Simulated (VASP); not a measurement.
# SmZn (Pm-3m) in VASP: settings compared

Aim: see how the results for SmZn move with the level of theory and the settings. Levels: PBEsol, r2SCAN. Tasks: single point.

All numbers are computed with VASP 6.6.1; they aren't measurements. Logs are shortened: lines on timing, memory, paths and dates and some standing lists are left out, and cuts for length are marked.

## 1. The structure

The structure is cubic, space group Pm-3m (No. 221). Conventional cell: a = 3.622 Å, b = 3.622 Å, c = 3.622 Å, α = 90.00°, β = 90.00°, γ = 90.00°. Sm (site symmetry m-3m) is surrounded by 8 Zn at 3.14 Å. Zn (site symmetry m-3m) is surrounded by 8 Sm at 3.14 Å.

## 2. Single point, PBEsol, collinear spin, typed start

Contents of INCAR:

```
SYSTEM = SmZn
PREC     = Accurate       ! precision mode
ENCUT    = 520            ! plane-wave cutoff, eV
EDIFF    = 1E-6           ! SCF threshold, eV
ISMEAR   = -1             ! smearing method
SIGMA    = 0.03           ! smearing width, eV
LREAL    = .FALSE.        ! projectors in reciprocal space
LASPH    = .TRUE.         ! aspherical terms in the spheres
NELM     = 150            ! most SCF steps
ALGO     = Normal         ! electronic algorithm
ISIF     = 2              ! what is computed and relaxed
LWAVE    = .FALSE.        ! write WAVECAR
LCHARG   = .FALSE.        ! write CHGCAR
ISPIN    = 2              ! spin polarisation
MAGMOM   = 5 0            ! initial moments
LORBIT   = 11             ! projections on sites
LMAXMIX  = 6              ! l up to which the mixer works
GGA      = PS             ! functional
NBANDS   = 25             ! bands
```

Contents of KPOINTS:

```
Automatic mesh
0
G
  11 11 11
  0 0 0
```

Contents of POSCAR:

```
SmZn
1.0
    3.6220000000      0.0000000000      0.0000000000
    0.0000000000      3.6220000000      0.0000000000
    0.0000000000      0.0000000000      3.6220000000
Sm Zn
1 1
Direct
    0.0000000000      0.0000000000      0.0000000000
    0.5000000000      0.5000000000      0.5000000000
```

Potentials or basis: VASP PAW PBE potentials, release 64 (Sm, Zn).

Command:

```console
cat potpaw_PBE.64/Sm/POTCAR potpaw_PBE.64/Zn/POTCAR > POTCAR
mpirun -np 1 vasp_std > vasp.out
```

OUTCAR:

```text
SYSTEM = SmZn
   PREC = Accurate
   ENCUT = 520
   EDIFF = 1E-6
   ISMEAR = -1
   LREAL = .FALSE.
   LASPH = .TRUE.
   NELM = 150
   ISIF = 2
   ISPIN = 2
   LORBIT = 11
   GGA = PS

 ion  position               nearest neighbor table
   1  0.000  0.000  0.000-   2 3.14   2 3.14   2 3.14   2 3.14   2 3.14   2 3.14   2 3.14   2 3.14

   2  0.500  0.500  0.500-   1 3.14   1 3.14   1 3.14   1 3.14   1 3.14   1 3.14   1 3.14   1 3.14

  LATTYP: Found a simple cubic cell.
 ALAT       =     3.6220000000

  Lattice vectors:

 A1 = (   3.6220000000,   0.0000000000,   0.0000000000)
 A2 = (   0.0000000000,   3.6220000000,   0.0000000000)
 A3 = (   0.0000000000,   0.0000000000,   3.6220000000)

Analysis of symmetry for initial positions (statically):
=====================================================================
 Subroutine PRICEL returns:
 Original cell was already a primitive cell.

 Routine SETGRP: Setting up the symmetry group for a
 simple cubic supercell.

 Subroutine GETGRP returns: Found 48 space group operations
 (whereof 48 operations were pure point group operations)
 out of a pool of 48 trial point group operations.

The static configuration has the point symmetry O_h .

Analysis of symmetry for dynamics (positions and initial velocities):
=====================================================================
 Subroutine PRICEL returns:
 Original cell was already a primitive cell.

 Routine SETGRP: Setting up the symmetry group for a
 simple cubic supercell.

 Subroutine GETGRP returns: Found 48 space group operations
 (whereof 48 operations were pure point group operations)
 out of a pool of 48 trial point group operations.

The dynamic configuration has the point symmetry O_h .

Analysis of structural, dynamic, and magnetic symmetry:
=====================================================================
 Subroutine PRICEL returns:
 Original cell was already a primitive cell.

 Routine SETGRP: Setting up the symmetry group for a
 simple cubic supercell.

 Subroutine GETGRP returns: Found 48 space group operations
 (whereof 48 operations were pure point group operations)
 out of a pool of 48 trial point group operations.

The overall configuration has the point symmetry O_h .

 Subroutine INISYM returns: Found 48 space group operations
 (whereof 48 operations are pure point group operations),
 and found     1 'primitive' translations
[... 110 lines left out ...]
   ISMEAR =    -1;   SIGMA  =   0.03  broadening in eV -4-tet -1-fermi 0-gaus
   EFERMI_NEDOS =   21; number of points for ismear=-14 and -15
   IALGO  =     38    algorithm
   IMIX   =      4    mixing-type and parameters
     AMIX     =   0.40;   BMIX     =  1.00
     AMIX_MAG =   1.60;   BMIX_MAG =  1.00
  volume/ion in A,a.u.               =      23.76       160.33
  Fermi-wavevector in a.u.,A,eV,Ry     =   1.372500  2.593649 25.630065  1.883757
  Thomas-Fermi vector in A             =   2.498102
   LORBIT       =     11    0 simple, 1 ext, 2 COOP (PROOUT), +10 PAW based schemes
   GGA     = PS    functional components
   LHFCALC =     F    Hartree Fock is set to
   AEXX    =    0.0000 exact exchange contribution
   IVDW    =     0    specifies the selected vdW correction
   LEPSILON=     F    determine dielectric tensor
   LRPA    =     F    only Hartree local field effects (RPA)
 spin polarized calculation
  energy-cutoff  :      520.00
  volume of cell :       47.52
 maximum number of plane-waves:      1309
 NGX is ok and might be reduce to    28
   NGX = 13   NGY = 13   NGZ = 13

 number of electron      27.9999966 magnetization       5.9036582

 Free energy of the ion-electron system (eV)
  ---------------------------------------------------
  ext. energy  EPLUGINS =         0.00000000
  ---------------------------------------------------
  free energy    TOTEN  =       -11.78785095 eV

  energy without entropy =      -11.75738578  energy(sigma->0) =      -11.77261837

 E-fermi :   2.8787     XC(G=0): -10.6784

 val. band max:        2.8782619650   @ k =   0.3636   0.1818   0.0909
 cond. band min:       2.8788434483   @ k =   0.4545   0.3636   0.2727
 fundamental gap:      0.0005814833
 Fermi energy:         2.8786899085

 spin component 1

 k-point     1 :       0.0000    0.0000    0.0000
  band No.  band energies     occupation
      1     -37.0236      1.00000
      2     -16.3910      1.00000
      3     -16.3910      1.00000
      4     -16.3910      1.00000
      5      -4.2399      1.00000
      6      -4.2399      1.00000
[... 661 lines left out ...]
     24      10.5914      0.00000
     25      11.2278      0.00000

 [... further k-points ...]

 spin component 2

 k-point     1 :       0.0000    0.0000    0.0000
  band No.  band energies     occupation
      1     -34.4746      1.00000
      2     -14.4786      1.00000
      3     -14.4786      1.00000
      4     -14.4786      1.00000
      5      -4.2152      1.00000
      6      -4.2152      1.00000
[... 661 lines left out ...]
     24      11.3790      0.00000
     25      11.9782      0.00000

 [... further k-points ...]
[... 5 lines left out ...]
  --------------------------------------------------------------------------------------
  -------------------------------------------------------------------------------------
  Total       -0.0125481     -0.0125481     -0.0125481     -0.0000000     -0.0000000     -0.0000000
  in kB       -0.4231012     -0.4231012     -0.4231012     -0.0000000     -0.0000000     -0.0000000
  external PRESSURE =      -0.4231012 kB  Pullay stress =       0.0000000 kB

 VOLUME and BASIS-vectors are now :
 -----------------------------------------------------------------------------
  energy-cutoff  :      520.00
  volume of cell :       47.52
      direct lattice vectors                 reciprocal lattice vectors
     3.622000000  0.000000000  0.000000000     0.276090558  0.000000000  0.000000000
     0.000000000  3.622000000  0.000000000     0.000000000  0.276090558  0.000000000
     0.000000000  0.000000000  3.622000000     0.000000000  0.000000000  0.276090558

 POSITION                                       TOTAL-FORCE (eV/Angst)
 -----------------------------------------------------------------------------------
      0.00000      0.00000      0.00000         0.000000      0.000000      0.000000
      1.81100      1.81100      1.81100         0.000000      0.000000      0.000000
 -----------------------------------------------------------------------------------
    total drift:                                0.000000      0.000000      0.000000

  FREE ENERGIE OF THE ION-ELECTRON SYSTEM (eV)
  ---------------------------------------------------
  free  energy   TOTEN  =       -11.7878509536 eV

  energy  without entropy=      -11.7573857829  energy(sigma->0) =      -11.77261837

 total charge

# of ion       s       p       d       f       tot
--------------------------------------------------
    1        2.054   5.613   0.443   5.490  13.599
    2        0.718   0.369   9.690   0.000  10.777
--------------------------------------------------
tot          2.772   5.982  10.133   5.490  24.376

 magnetization (x)

# of ion       s       p       d       f       tot
--------------------------------------------------
    1       -0.009  -0.071   0.094   5.459   5.473
    2       -0.017   0.023   0.007   0.000   0.013
--------------------------------------------------
tot         -0.027  -0.048   0.101   5.459   5.486
```

OSZICAR:

```text
N       E                     dE             d eps       ncg     rms          rms(c)
DAV:   1     0.159915073400E+03    0.15992E+03   -0.10822E+04  7440   0.469E+03
DAV:   2     0.136061500232E+02   -0.14631E+03   -0.12675E+03  7232   0.334E+02
DAV:   3    -0.791843529759E+01   -0.21525E+02   -0.20761E+02  8043   0.118E+02
DAV:   4    -0.997849978585E+01   -0.20601E+01   -0.19571E+01 10635   0.274E+01
DAV:   5    -0.101010559074E+02   -0.12256E+00   -0.11542E+00  9748   0.754E+00    0.325E+01
DAV:   6    -0.139403483643E+02   -0.38393E+01   -0.63271E+00  7363   0.537E+01    0.214E+01
DAV:   7    -0.141429267114E+02   -0.20258E+00   -0.20592E+01  6503   0.625E+01    0.452E+01
DAV:   8    -0.119259288250E+02    0.22170E+01   -0.14985E+00  8342   0.251E+01    0.146E+01
DAV:   9    -0.120441753156E+02   -0.11825E+00   -0.18284E-01  9600   0.516E+00    0.133E+01
DAV:  10    -0.118123497235E+02    0.23183E+00   -0.90332E-02  8337   0.675E+00    0.687E+00
DAV:  11    -0.117852611187E+02    0.27089E-01   -0.41591E-02  9851   0.419E+00    0.270E+00
DAV:  12    -0.117799484055E+02    0.53127E-02   -0.11756E-02  9294   0.190E+00    0.134E+00
DAV:  13    -0.117875132318E+02   -0.75648E-02   -0.42610E-03  8494   0.150E+00    0.446E-01
DAV:  14    -0.117878479126E+02   -0.33468E-03   -0.89586E-04 10133   0.586E-01    0.372E-01
DAV:  15    -0.117878390204E+02    0.88922E-05   -0.15383E-04 10237   0.168E-01    0.110E-01
DAV:  16    -0.117878522870E+02   -0.13267E-04   -0.10220E-05  9994   0.307E-02    0.106E-01
DAV:  17    -0.117878502176E+02    0.20694E-05   -0.14774E-05  8711   0.828E-02    0.194E-02
DAV:  18    -0.117878509536E+02   -0.73604E-06   -0.25512E-06  7783   0.301E-02
   1 F= -.11787851E+02 E0= -.11772618E+02  d E =-.304652E-01  mag=     5.9044
```

Run time: 74 s. Hardware: 1 thread of Intel Xeon 6975P-C (Granite Rapids), shared host; peak memory 0.26 GiB.

What came out:

```yaml
Free_energy: -11.7879 eV
Pressure: 0.0 GPa
Band_gap_on_the_k_mesh: none (metal or under the smearing width)
Net_moment: 5.90 μB per cell
Site_moments: Sm +5.47; Zn +0.01 μB
Valence_electrons_inside_the_program's_atomic_spheres: Sm 13.60; Zn 10.78
```

Caveat: the magnetic or orbital state may not be the lowest; the PAW data sets were made with another functional, which shifts forces and pressure a little; spin-orbit coupling is left out, which moves the levels of the heavy elements; without U or exact exchange the f levels are misplaced, which can shift volumes. The state reached can hang on the start; a lower one may exist.

## 3. Single point, r2SCAN, collinear spin, typed start

POSCAR is that of step 2.

Contents of INCAR.step1:

```
SYSTEM = SmZn
PREC = Accurate
ENCUT = 520
ISMEAR = -1
SIGMA = 0.03
LREAL = .FALSE.
LASPH = .TRUE.
NELM = 150
ISPIN = 2
MAGMOM = 5 0
LMAXMIX = 6
NBANDS = 25
GGA = PE
ALGO = Normal
EDIFF = 1E-4
LWAVE = .TRUE.
LCHARG = .FALSE.
```

Contents of INCAR.step2:

```
SYSTEM = SmZn
PREC = Accurate
ENCUT = 520
EDIFF = 1E-6
ISMEAR = -1
SIGMA = 0.03
LREAL = .FALSE.
LASPH = .TRUE.
NELM = 150
ALGO = Normal
ISIF = 2
LWAVE = .FALSE.
LCHARG = .TRUE.
ISPIN = 2
MAGMOM = 5 0
LORBIT = 11
LMAXMIX = 6
METAGGA = R2SCAN
LMIXTAU = .TRUE.
LELF = .TRUE.
LVHAR = .TRUE.
NBANDS = 25
ISTART = 1
```

Contents of KPOINTS:

```
regular mesh
0
G
  11 11 11
  0 0 0
```

Potentials or basis: VASP PAW PBE potentials, release 64 (Sm, Zn).

Command:

```console
cat potpaw_PBE.64/Sm/POTCAR potpaw_PBE.64/Zn/POTCAR > POTCAR
cp INCAR.step1 INCAR
mpirun -np 1 vasp_std > vasp.out
cp INCAR.step2 INCAR
mpirun -np 1 vasp_std > vasp.out
```

Wall time 3.8 min (1 thread of Intel Xeon 6975P-C (Granite Rapids), shared host); peak memory 0.28 GiB.

Results (log left out):

* Free energy: -46.1142 eV
* Pressure: 2.3 GPa
* Band gap on the k mesh: none (metal or under the smearing width)
* Net moment: 5.90 μB per cell
* Site moments: Sm +5.37; Zn +0.01 μB
* Valence electrons inside the program's atomic spheres: Sm 13.65; Zn 10.80

Levels at points of the mesh, in eV from the Fermi level:
Spin up:
```tsv
k point	band 13	band 14	band 15	band 16	band 17	band 18	band 19	band 20	band 21	band 22
(0.00, 0.00, 0.00)	-1.19	-1.19	-0.11	-0.11	-0.11	-0.06	-0.06	5.19	5.19	5.19
```
Spin down:
| k point | band 7 | band 8 | band 9 | band 10 | band 11 | band 12 | band 13 | band 14 | band 15 | band 16 |
| --- | --- | --- | --- | --- | --- | --- | --- | --- | --- | --- |
| (0.00, 0.00, 0.00) | -7.30 | -7.30 | -7.30 | -6.74 | 0.98 | 0.98 | 3.89 | 3.89 | 3.89 | 4.04 |

Caveat: the magnetic or orbital state may not be the lowest; the PAW data sets were made with another functional, which shifts forces and pressure a little; spin-orbit coupling is left out, which moves the levels of the heavy elements; without U or exact exchange the f levels are misplaced, which can shift volumes. The state reached can hang on the start; a lower one may exist.
